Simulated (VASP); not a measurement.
# MnNiO2 (P4/mmm) in VASP: notebook, part 2 of 2

VASP 6.6.1. The steps go on from the part before.

### Step 3. Single point, PBEsol, collinear spin, ferromagnetic start (10.05 Å³/atom)

This run uses another cell than the first one, of 10.05 Å³/atom.

Contents of INCAR:

```
SYSTEM = MnNiO2
PREC = Accurate
ENCUT = 600
EDIFF = 1E-6
ISMEAR = -1
SIGMA = 0.05
LREAL = .False.
LASPH = .True.
NELM = 200
ALGO = Normal
ISIF = 2
LWAVE = .False.
LCHARG = .True.
ISPIN = 2
MAGMOM = 1 4 0 0
LORBIT = 11
LMAXMIX = 4
GGA = PS
LELF = .True.
LVHAR = .True.
NBANDS = 30
GGA_COMPAT = .False.
```

Contents of KPOINTS:

```
Automatic mesh
0
Gamma
  9 9 6
  0 0 0
```

Contents of POSCAR:

```
MnNiO2
1.0
    3.0526151571      0.0000000000      0.0000000000
    0.0000000000      3.0526151571      0.0000000000
    0.0000000000      0.0000000000      4.3149704694
Ni Mn O
1 1 2
Direct
    0.0000000000      0.0000000000      0.0000000000
    0.5000000000      0.5000000000      0.5000000000
    0.0000000000      0.0000000000      0.5000000000
    0.5000000000      0.5000000000      0.0000000000
```

Potentials or basis: VASP PAW PBE potentials, release 64 (Ni, Mn_pv, O).

Run with:

```sh
cat potpaw_PBE.64/Ni/POTCAR potpaw_PBE.64/Mn_pv/POTCAR potpaw_PBE.64/O/POTCAR > POTCAR
mpirun -np 1 vasp_std > vasp.out
```

OUTCAR:

```text
SYSTEM = MnNiO2
   PREC = Accurate
   ENCUT = 600
   EDIFF = 1E-6
   ISMEAR = -1
   LREAL = .False.
   LASPH = .True.
   NELM = 200
   ISIF = 2
   ISPIN = 2
   LORBIT = 11
   GGA = PS

 ion  position               nearest neighbor table
   1  0.000  0.000  0.000-   3 2.16   3 2.16   4 2.16   4 2.16   4 2.16   4 2.16   2 3.05   2 3.05
                             2 3.05   2 3.05   2 3.05   2 3.05   2 3.05   2 3.05
   2  0.500  0.500  0.500-   4 2.16   4 2.16   3 2.16   3 2.16   3 2.16   3 2.16   1 3.05   1 3.05
                             1 3.05   1 3.05   1 3.05   1 3.05   1 3.05   1 3.05
   3  0.000  0.000  0.500-   1 2.16   1 2.16   2 2.16   2 2.16   2 2.16   2 2.16
   4  0.500  0.500  0.000-   2 2.16   2 2.16   1 2.16   1 2.16   1 2.16   1 2.16

  LATTYP: Found a simple tetragonal cell.
 ALAT       =     3.0526151571
 C/A-ratio  =     1.4135324131

  Lattice vectors:

 A1 = (   3.0526151571,   0.0000000000,   0.0000000000)
 A2 = (   0.0000000000,   3.0526151571,   0.0000000000)
 A3 = (   0.0000000000,   0.0000000000,   4.3149704694)

Analysis of symmetry for initial positions (statically):
=====================================================================
 Subroutine PRICEL returns:
 Original cell was already a primitive cell.

 Routine SETGRP: Setting up the symmetry group for a
 simple tetragonal supercell.

 Subroutine GETGRP returns: Found 16 space group operations
 (whereof 16 operations were pure point group operations)
 out of a pool of 16 trial point group operations.

The static configuration has the point symmetry D_4h.

Analysis of symmetry for dynamics (positions and initial velocities):
=====================================================================
 Subroutine PRICEL returns:
 Original cell was already a primitive cell.

 Routine SETGRP: Setting up the symmetry group for a
 simple tetragonal supercell.

 Subroutine GETGRP returns: Found 16 space group operations
 (whereof 16 operations were pure point group operations)
 out of a pool of 16 trial point group operations.

[... 168 lines left out ...]
 cond. band min:       7.4986465594   @ k =   0.3333   0.0000   0.5000
 fundamental gap:      0.0055852330
 Fermi energy:         7.4964186682

 spin component 1

 k-point     1 :       0.0000    0.0000    0.0000
  band No.  band energies     occupation
      1     -42.9172      1.00000
      2     -42.8811      1.00000
      3     -42.8811      1.00000
      4     -12.7867      1.00000
      5     -11.5436      1.00000
      6       0.5071      1.00000
[... 757 lines left out ...]
     28      20.8215      0.00000
     29      21.5656      0.00000

 [... further k-points ...]

 spin component 2

 k-point     1 :       0.0000    0.0000    0.0000
  band No.  band energies     occupation
      1     -38.5324      1.00000
      2     -38.4979      1.00000
      3     -38.4979      1.00000
      4     -12.3857      1.00000
      5     -11.1193      1.00000
      6       0.9262      1.00000
[... 757 lines left out ...]
     28      21.3409      0.00000
     29      22.8224      0.00000

 [... further k-points ...]

 [bands above 29 left out]

------------------------ aborting loop because EDIFF is reached ----------------------------------------

  FORCE on cell =-STRESS in cart. coord.  units (eV):
  Direction    XX          YY          ZZ          XY          YZ          ZX
  --------------------------------------------------------------------------------------
  -------------------------------------------------------------------------------------
  Total       -2.4052034     -2.4052034     -3.0145769      0.0000000      0.0000000      0.0000000
  in kB      -95.8385987    -95.8385987   -120.1199130      0.0000000      0.0000000      0.0000000
  external PRESSURE =    -103.9323701 kB  Pullay stress =       0.0000000 kB

 VOLUME and BASIS-vectors are now :
 -----------------------------------------------------------------------------
  energy-cutoff  :      600.00
  volume of cell :       40.21
      direct lattice vectors                 reciprocal lattice vectors
     3.052615157  0.000000000  0.000000000     0.327587969  0.000000000  0.000000000
     0.000000000  3.052615157  0.000000000     0.000000000  0.327587969  0.000000000
     0.000000000  0.000000000  4.314970469     0.000000000  0.000000000  0.231751296

 POSITION                                       TOTAL-FORCE (eV/Angst)
 -----------------------------------------------------------------------------------
      0.00000      0.00000      0.00000         0.000000      0.000000      0.000000
      1.52631      1.52631      2.15749         0.000000      0.000000      0.000000
      0.00000      0.00000      2.15749         0.000000      0.000000      0.000000
      1.52631      1.52631      0.00000         0.000000      0.000000      0.000000
 -----------------------------------------------------------------------------------
    total drift:                                0.000000     -0.000000     -0.000000

  FREE ENERGIE OF THE ION-ELECTRON SYSTEM (eV)
  ---------------------------------------------------
  free  energy   TOTEN  =       -29.8566686509 eV

  energy  without entropy=      -29.8349555738  energy(sigma->0) =      -29.84581211

 total charge

# of ion       s       p       d       tot
------------------------------------------
    1        0.304   0.343   8.298   8.945
    2        0.225   6.209   4.928  11.363
    3        1.554   3.397   0.000   4.951
    4        1.551   3.377   0.000   4.927
--------------------------------------------------
tot          3.634  13.326  13.227  30.186

 magnetization (x)

# of ion       s       p       d       tot
------------------------------------------
    1        0.012   0.010   1.392   1.414
    2        0.030   0.027   4.023   4.079
    3        0.026   0.152   0.000   0.178
    4        0.024   0.191   0.000   0.215
--------------------------------------------------
tot          0.091   0.380   5.415   5.886
```

stdout:

```text
POSCAR found type information on POSCAR NiMnO
 POSCAR found :  3 types and       4 ions
 scaLAPACK will be used
 -----------------------------------------------------------------------------
|                                                                             |
|                                                                             |
|     You enforced a specific xc type in the INCAR file but a different       |
|     I HOPE YOU KNOW WHAT YOU ARE DOING!                                     |
|                                                                             |
 -----------------------------------------------------------------------------

 LDA part: xc-table for (Slater+PW92), standard interpolation
 POSCAR, INCAR and KPOINTS ok, starting setup
 FFT: planning ... GRIDC
 FFT: planning ... GRID_SOFT
 FFT: planning ... GRID
 WAVECAR not read
 entering main loop
```

It took 4.6 min on 1 thread of Oxide Virtual Turin-like, shared host; peak memory 0.24 GiB.

Results:

* Free energy: -29.8567 eV
* Pressure: -10.4 GPa
* Net moment: 6.11 μB per cell
* Site moments: Ni +1.41; Mn +4.08; O +0.18, +0.21 μB
* Valence electrons inside the program's atomic spheres: Ni 8.95; Mn 11.36; O 4.95, 4.93

Caveat: the cell stands under tension; the PAW data sets were made with another functional, which shifts forces and pressure a little; semilocal functionals often make such compounds metallic where correlation or magnetic order opens a gap, which also shifts bond lengths. With open d or f shells a metallic result of PBEsol can be an artefact of self-interaction; +U or a hybrid may open a gap.

### Step 4. Single point, PBEsol, collinear spin, ferromagnetic start (10.26 Å³/atom)

This run uses another cell than the first one, of 10.26 Å³/atom.

Contents of INCAR:

```
PREC = Accurate
ENCUT = 600
EDIFF = 1E-6
ISMEAR = -1
SIGMA = 0.05
LREAL = F
LASPH = T
NELM = 200
ALGO = Normal
ISIF = 2
LWAVE = F
LCHARG = F
ISPIN = 2
MAGMOM = 1 4 0 0
LORBIT = 11
LMAXMIX = 4
GGA = PS
NBANDS = 30
GGA_COMPAT = F
```

Contents of KPOINTS:

```
regular mesh
0
Gamma
  9 9 6
```

Contents of POSCAR:

```
MnNiO2
1.0
    3.0736683407      0.0000000000      0.0000000000
    0.0000000000      3.0736683407      0.0000000000
    0.0000000000      0.0000000000      4.3447298269
Ni Mn O
1 1 2
Direct
    0.0000000000      0.0000000000      0.0000000000
    0.5000000000      0.5000000000      0.5000000000
    0.0000000000      0.0000000000      0.5000000000
    0.5000000000      0.5000000000      0.0000000000
```

Run with:

```sh
cat potpaw_PBE.64/Ni/POTCAR potpaw_PBE.64/Mn_pv/POTCAR potpaw_PBE.64/O/POTCAR > POTCAR
mpirun -np 1 vasp_std > vasp.out
```

Wall time 6.9 min (1 thread of Oxide Virtual Turin-like, shared host); peak memory 0.26 GiB.

The run converged. Its results:

* Free energy: -29.7978 eV
* Pressure: -12.8 GPa
* Net moment: 6.19 μB per cell
* Site moments: Ni +1.42; Mn +4.13; O +0.18, +0.22 μB
* Valence electrons inside the program's atomic spheres: Ni 8.91; Mn 11.34; O 4.94, 4.92

Stress tensor (GPa, compression positive):
```
-11.95   0.00   0.00
  0.00 -11.95   0.00
  0.00   0.00 -14.51
```

Levels at points of the mesh, in eV from the Fermi level:
Spin up:
| k point | band 19 | band 20 | band 21 | band 22 | band 23 | band 24 |
| --- | --- | --- | --- | --- | --- | --- |
| (0.00, 0.00, 0.00) | -1.94 | -1.74 | -1.74 | 0.28 | 5.35 | 8.90 |
| (0.00, 0.00, 0.50) | -1.64 | -1.64 | -1.31 | 3.90 | 4.41 | 11.83 |
Spin down:
```tsv
k point	band 11	band 12	band 13	band 14	band 15	band 16	band 17	band 18
(0.00, 0.00, 0.00)	-2.85	-2.15	-1.22	-1.22	-0.45	-0.40	-0.12	0.93
(0.00, 0.00, 0.50)	-3.44	-1.99	-0.71	-0.71	-0.42	-0.32	0.11	1.39
```

Caveat: the cell stands under tension; the PAW data sets were made with another functional, which shifts forces and pressure a little; semilocal functionals often make such compounds metallic where correlation or magnetic order opens a gap, which also shifts bond lengths.

### Step 5. Single point, PBEsol, collinear spin, ferromagnetic start (10.68 Å³/atom)

This run uses another cell than the first one, of 10.68 Å³/atom.

Contents of INCAR:

```
PREC = Accurate
ENCUT = 600
EDIFF = 1E-6
ISMEAR = -1
SIGMA = 0.05
LREAL = False
LASPH = True
NELM = 200
ALGO = Normal
ISIF = 2
LWAVE = False
LCHARG = False
ISPIN = 2
MAGMOM = 1 4 0 0
LORBIT = 11
LMAXMIX = 4
GGA = PS
NBANDS = 30
GGA_COMPAT = False
```

Contents of KPOINTS:

```
Automatic mesh
0
Gamma
  9 9 6
```

Contents of POSCAR:

```
MnNiO2
1.0
    3.1149305575      0.0000000000      0.0000000000
    0.0000000000      3.1149305575      0.0000000000
    0.0000000000      0.0000000000      4.4030553078
Ni Mn O
1 1 2
Direct
    0.0000000000      0.0000000000      0.0000000000
    0.5000000000      0.5000000000      0.5000000000
    0.0000000000      0.0000000000      0.5000000000
    0.5000000000      0.5000000000      0.0000000000
```

Run with:

```sh
cat potpaw_PBE.64/Ni/POTCAR potpaw_PBE.64/Mn_pv/POTCAR potpaw_PBE.64/O/POTCAR > POTCAR
mpirun -np 1 vasp_std > vasp.out
```

Wall time 6.1 min (1 thread of Oxide Virtual Turin-like, shared host); peak memory 0.26 GiB.

The run converged. Its results:

```yaml
Free_energy: -29.6446 eV
Pressure: -17.1 GPa
Net_moment: 6.29 μB per cell
Site_moments: Ni +1.44; Mn +4.20; O +0.18, +0.22 μB
Valence_electrons_inside_the_program's_atomic_spheres: Ni 8.85; Mn 11.29; O 4.93, 4.90
```

Stress tensor (GPa, compression positive):
```
-16.20   0.00   0.00
  0.00 -16.20   0.00
  0.00   0.00 -18.85
```

Levels at points of the mesh, in eV from the Fermi level:
Spin up:
```
           k point  band 18  band 19  band 20  band 21  band 22  band 23  band 24  band 25
(0.00, 0.00, 0.00)    -2.37    -1.97    -1.73    -1.73     0.14     5.12     8.71    10.90
(0.00, 0.00, 0.50)    -1.81    -1.61    -1.61    -1.35     3.72     4.21    11.54    11.61
```
Spin down:
```tsv
k point	band 10	band 11	band 12	band 13	band 14	band 15	band 16	band 17	band 18	band 19
(0.00, 0.00, 0.00)	-2.65	-2.65	-2.01	-1.15	-1.15	-0.39	-0.34	0.08	0.80	1.53
(0.00, 0.00, 0.50)	-3.21	-3.21	-1.87	-0.68	-0.68	-0.37	-0.09	0.10	1.51	1.87
```

Caveat: the cell stands under tension; the PAW data sets were made with another functional, which shifts forces and pressure a little; semilocal functionals often make such compounds metallic where correlation or magnetic order opens a gap, which also shifts bond lengths. With open d or f shells a metallic result of PBEsol can be an artefact of self-interaction; +U or a hybrid may open a gap.

### Step 6. Overview

| cell | gap on the mesh (eV) | pressure (GPa) | moment (μB) |
| --- | --- | --- | --- |
| a = 3.031, b = 3.031, c = 4.285 Å, 4 atoms | none | -7.6 | 6.04 |
| a = 3.053, b = 3.053, c = 4.315 Å, 4 atoms | none | -10.4 | 6.11 |
| a = 3.074, b = 3.074, c = 4.345 Å, 4 atoms | none | -12.8 | 6.19 |
| a = 3.115, b = 3.115, c = 4.403 Å, 4 atoms | none | -17.1 | 6.29 |

Alike in all rows: task single point; level PBEsol; potentials or basis VASP PAW PBE potentials, release 64 (Ni, Mn_pv, O); spin collinear, ferromagnetic start; k mesh 9 × 9 × 6; cutoff (eV) 600; smearing fermi-dirac 0.05 eV.

Caveats: the cell stands under tension; the PAW data sets were made with another functional, which shifts forces and pressure a little; semilocal functionals often make such compounds metallic where correlation or magnetic order opens a gap, which also shifts bond lengths.

Absolute energies hang on the potentials; compare differences alone.
